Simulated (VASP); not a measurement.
# TePb2Se (C2/m) in VASP: relaxation of the atoms with PBEsol

Aim: the relaxation of the atoms of TePb2Se with PBEsol.

All numbers are computed with VASP 6.6.1; they aren't measurements. Logs are shortened: lines on timing, memory, paths and dates and some standing lists are left out, and cuts for length are marked.

## (1) The cell of the first run

The structure is monoclinic, space group C2/m (No. 12). The conventional cell has a = 7.681 Å, b = 4.413 Å, c = 7.676 Å, α = 90.00°, β = 109.49°, γ = 90.00°. Within 4.2 Å of Te (site symmetry 2/m) lie 6 Pb at 3.20 to 3.21 Å. Pb (site symmetry m) has 3 Se at 3.06 to 3.07 Å and 3 Te at 3.20 to 3.21 Å within 4.0 Å. Within 4.0 Å of Se (site symmetry 2/m) lie 6 Pb at 3.06 to 3.07 Å.

## (2) Relaxation of the atoms, PBEsol (strain xx of -0.005)

INCAR reads:

```
PREC = Accurate
ENCUT = 520
EDIFF = 1E-6
ISMEAR = 0
SIGMA = 0.01
LREAL = False
LASPH = True
NELM = 100
ALGO = Normal
ISIF = 2
LWAVE = False
LCHARG = False
GGA = PS
IBRION = 2
NSW = 50
EDIFFG = -0.002
KPAR = 4
```

KPOINTS reads:

```
Automatic mesh
0
Gamma
  9 9 9
```

POSCAR reads:

```
TePb2Se
1.0
    2.2062957561      1.2802063167      7.2361718832
   -2.2062957561      1.2802063167      7.2361718832
    0.0000000000     -2.5604131265      7.2361717960
Te Pb Se
1 2 1
Direct
    0.5000000000      0.5000000000      0.5000000000
    0.7444637383      0.7444637383      0.7444637383
    0.2555362617      0.2555362617      0.2555362617
    1.0000000000      0.0000000000      0.0000000000
```

Potentials or basis: VASP PAW PBE potentials, release 64 (Te, Pb_d, Se).

The run is started by

```sh
$ cat potpaw_PBE.64/Te/POTCAR potpaw_PBE.64/Pb_d/POTCAR potpaw_PBE.64/Se/POTCAR > POTCAR
$ mpirun -np 4 vasp_std > vasp.out
```

OUTCAR:

```text
PREC = Accurate
   ENCUT = 520
   EDIFF = 1E-6
   ISMEAR = 0
   LREAL = False
   LASPH = True
   NELM = 100
   ISIF = 2
   GGA = PS
   IBRION = 2
   NSW = 50
   EDIFFG = -0.002

 ion  position               nearest neighbor table
   1  0.500  0.500  0.500-   3 3.20   3 3.20   2 3.20   2 3.20   3 3.21   2 3.21
   2  0.744  0.744  0.744-   4 3.06   4 3.06   4 3.07   1 3.20   1 3.20   1 3.21
   3  0.256  0.256  0.256-   4 3.06   4 3.06   4 3.07   1 3.20   1 3.20   1 3.21
   4  0.000  0.000  0.000-   2 3.06   2 3.06   3 3.06   3 3.06   2 3.07   3 3.07

  LATTYP: Found a base centered monoclinic cell.
 ALAT       =     7.6812388864
 B/A-ratio  =     0.5744635179
 C/A-ratio  =     0.9992918580
 COS(beta)  =    -0.3335695479

  Lattice vectors:

 A1 = (   2.2062957561,   3.8406194432,   0.0000000872)
 A2 = (  -2.2062957561,   3.8406194432,   0.0000000872)
 A3 = (   0.0000000000,  -2.5604131265,   7.2361717960)

Analysis of symmetry for initial positions (statically):
=====================================================================
 Subroutine PRICEL returns:
 Original cell was already a primitive cell.

 Routine SETGRP: Setting up the symmetry group for a
 base centered monoclinic supercell.

 Subroutine GETGRP returns: Found  4 space group operations
 (whereof  4 operations were pure point group operations)
 out of a pool of  4 trial point group operations.

The static configuration has the point symmetry C_2h.

Analysis of symmetry for dynamics (positions and initial velocities):
=====================================================================
 Subroutine PRICEL returns:
 Original cell was already a primitive cell.

 Routine SETGRP: Setting up the symmetry group for a
 base centered monoclinic supercell.

 Subroutine GETGRP returns: Found  4 space group operations
 (whereof  4 operations were pure point group operations)
 out of a pool of  4 trial point group operations.

The dynamic configuration has the point symmetry C_2h.

 Subroutine INISYM returns: Found  4 space group operations
 (whereof  4 operations are pure point group operations),
 and found     1 'primitive' translations

[... 157 lines left out ...]
  in kB        4.1741887      1.0088224      1.7489920      0.0000000      1.1043414      0.0000000
  external PRESSURE =       2.3106677 kB  Pullay stress =       0.0000000 kB

 VOLUME and BASIS-vectors are now :
 -----------------------------------------------------------------------------
  energy-cutoff  :      520.00
  volume of cell :      122.63
      direct lattice vectors                 reciprocal lattice vectors
     2.206295756  1.280206317  7.236171883     0.226624195  0.130187331  0.046064875
    -2.206295756  1.280206317  7.236171883    -0.226624195  0.130187331  0.046064875
     0.000000000 -2.560413126  7.236171796     0.000000000 -0.260374666  0.046064867

 POSITION                                       TOTAL-FORCE (eV/Angst)
 -----------------------------------------------------------------------------------
      0.00000     -0.00000     10.85426         0.000000      0.000000      0.000000
      0.00000     -0.00000     16.16120         0.000000     -0.002359      0.000086
      0.00000     -0.00000      5.54731         0.000000      0.002359     -0.000086
      0.00000      0.00000      0.00000         0.000000     -0.000000      0.000000
 -----------------------------------------------------------------------------------
    total drift:                               -0.000000      0.000000     -0.000000

  FREE ENERGIE OF THE ION-ELECTRON SYSTEM (eV)
  ---------------------------------------------------
  free  energy   TOTEN  =       -17.1511988174 eV

  energy  without entropy=      -17.1511988174  energy(sigma->0) =      -17.15119882

--------------------------------------- Ionic step        2  -------------------------------------------

 number of electron      40.0000004 magnetization

 Free energy of the ion-electron system (eV)
  ---------------------------------------------------
  ext. energy  EPLUGINS =         0.00000000
  ---------------------------------------------------
  free energy    TOTEN  =       -17.15119924 eV

  energy without entropy =      -17.15119924  energy(sigma->0) =      -17.15119924

 E-fermi :   5.4708     XC(G=0):  -9.6681

 val. band max:        5.4260872323   @ k =   0.0000   0.0000   0.0000
 cond. band min:       5.8945830046   @ k =   0.0000   0.0000   0.0000
 fundamental gap:      0.4684957722
 Fermi energy:         5.4707572337

 k-point     1 :       0.0000    0.0000    0.0000
  band No.  band energies     occupation
      1     -11.3150      2.00000
      2     -11.3137      2.00000
      3     -11.2934      2.00000
      4     -11.2928      2.00000
      5     -11.2878      2.00000
      6     -11.2878      2.00000
[... 637 lines left out ...]
     23       6.9442      0.00000
     24       8.8143      0.00000

 [... further k-points ...]

------------------------ aborting loop because EDIFF is reached ----------------------------------------

  FORCE on cell =-STRESS in cart. coord.  units (eV):
  Direction    XX          YY          ZZ          XY          YZ          ZX
  --------------------------------------------------------------------------------------
  -------------------------------------------------------------------------------------
  Total        0.3258137      0.0836694      0.1402003      0.0000000      0.0844364      0.0000000
  in kB        4.2567292      1.0931343      1.8317056      0.0000000      1.1031549      0.0000000
  external PRESSURE =       2.3938564 kB  Pullay stress =       0.0000000 kB

 VOLUME and BASIS-vectors are now :
 -----------------------------------------------------------------------------
  energy-cutoff  :      520.00
  volume of cell :      122.63
      direct lattice vectors                 reciprocal lattice vectors
     2.206295756  1.280206317  7.236171883     0.226624195  0.130187331  0.046064875
    -2.206295756  1.280206317  7.236171883    -0.226624195  0.130187331  0.046064875
     0.000000000 -2.560413126  7.236171796     0.000000000 -0.260374666  0.046064867

 POSITION                                       TOTAL-FORCE (eV/Angst)
 -----------------------------------------------------------------------------------
      0.00000     -0.00000     10.85426         0.000000     -0.000000     -0.000000
      0.00000     -0.00011     16.16121         0.000000      0.000073      0.000528
      0.00000      0.00011      5.54731         0.000000     -0.000073     -0.000528
      0.00000     -0.00000      0.00000         0.000000      0.000000     -0.000000
 -----------------------------------------------------------------------------------
    total drift:                               -0.000000     -0.000000      0.000000

  FREE ENERGIE OF THE ION-ELECTRON SYSTEM (eV)
  ---------------------------------------------------
  free  energy   TOTEN  =       -17.1511992433 eV

  energy  without entropy=      -17.1511992433  energy(sigma->0) =      -17.15119924

 reached required accuracy - stopping structural energy minimisation
```

OSZICAR:

```text
N       E                     dE             d eps       ncg     rms          rms(c)
DAV:   1     0.381341719086E+03    0.38134E+03   -0.18823E+04  9840   0.171E+03
DAV:   2     0.223663950751E+02   -0.35898E+03   -0.35508E+03  9976   0.429E+02
DAV:   3    -0.161016677552E+02   -0.38468E+02   -0.37722E+02 13032   0.152E+02
DAV:   4    -0.174705077498E+02   -0.13688E+01   -0.13680E+01 10952   0.336E+01
DAV:   5    -0.175329755623E+02   -0.62468E-01   -0.62461E-01 14344   0.678E+00    0.431E+00
DAV:   6    -0.171590626618E+02    0.37391E+00   -0.11361E+00 12296   0.673E+00    0.273E+00
DAV:   7    -0.171519552659E+02    0.71074E-02   -0.30326E-01 14704   0.255E+00    0.120E+00
DAV:   8    -0.171514372973E+02    0.51797E-03   -0.33350E-02 12776   0.146E+00    0.203E-01
DAV:   9    -0.171510870537E+02    0.35024E-03   -0.43201E-03 13264   0.409E-01    0.119E-01
DAV:  10    -0.171511870903E+02   -0.10004E-03   -0.77869E-04 12344   0.120E-01    0.357E-02
DAV:  11    -0.171511973884E+02   -0.10298E-04   -0.64849E-05 10824   0.483E-02    0.151E-02
DAV:  12    -0.171511990243E+02   -0.16359E-05   -0.21441E-05 10528   0.327E-02    0.672E-03
DAV:  13    -0.171511988174E+02    0.20687E-06   -0.46745E-06 10224   0.231E-02
   1 F= -.17151199E+02 E0= -.17151199E+02  d E =-.171512E+02
       N       E                     dE             d eps       ncg     rms          rms(c)
DAV:   1    -0.171511990550E+02   -0.30714E-07   -0.18816E-04 12016   0.707E-02    0.112E-03
DAV:   2    -0.171511992433E+02   -0.18833E-06   -0.24337E-06  9088   0.153E-02
   2 F= -.17151199E+02 E0= -.17151199E+02  d E =-.425910E-06
```

CONTCAR:

```text
TePb2Se
   1.00000000000000
     2.2062957560999998    1.2802063167000000    7.2361718831999999
    -2.2062957560999998    1.2802063167000000    7.2361718831999999
     0.0000000000000000   -2.5604131264999999    7.2361717959999998
  Te              Pb              Se
     1     2     1
Direct
     0.5000000000000000    0.5000000000000000    0.5000000000000000
     0.7444491155776595    0.7444491155776595    0.7444935581952351
     0.2555508844223405    0.2555508844223405    0.2555064418047649
     0.0000000000000000    0.0000000000000000    0.0000000000000000

  0.00000000E+00  0.00000000E+00  0.00000000E+00
  0.00000000E+00  0.00000000E+00  0.00000000E+00
  0.00000000E+00  0.00000000E+00  0.00000000E+00
  0.00000000E+00  0.00000000E+00  0.00000000E+00
```

Wall time 15 min (4 MPI ranks of Intel Xeon Platinum 8259CL at 2.50GHz (Skylake/Cascade Lake), shared host); peak memory 0.98 GiB.

Results:

- Free energy: -17.1512 eV
- Energy gained by relaxing: 0.0 meV/atom
- Ionic steps: 2
- Pressure after relaxing: 0.2 GPa
- Band gap on the k mesh: 0.47 eV

Stress tensor (GPa, compression positive):
```
0.43 0.00 0.00
0.00 0.11 0.11
0.00 0.11 0.18
```

Final structure:
```cif
data_structure
_symmetry_space_group_name_H-M 'P 1'
_symmetry_Int_Tables_number 1
_cell_length_a 7.6726
_cell_length_b 7.6726
_cell_length_c 7.6758
_cell_angle_alpha 33.546
_cell_angle_beta 33.546
_cell_angle_gamma 33.423
_cell_volume 122.63
loop_
_atom_site_label
_atom_site_type_symbol
_atom_site_fract_x
_atom_site_fract_y
_atom_site_fract_z
_atom_site_occupancy
Te1 Te 0.50000 0.50000 0.50000 1
Pb1 Pb 0.74445 0.74445 0.74449 1
Pb2 Pb 0.25555 0.25555 0.25551 1
Se1 Se 0.00000 0.00000 0.00000 1
```

Caveat: the cell differs from its parent crystal (strain xx of -0.005); the PAW data sets were made with another functional, which shifts forces and pressure a little; spin-orbit coupling is left out, which moves the levels of the heavy elements. A k mesh can miss the band edges.
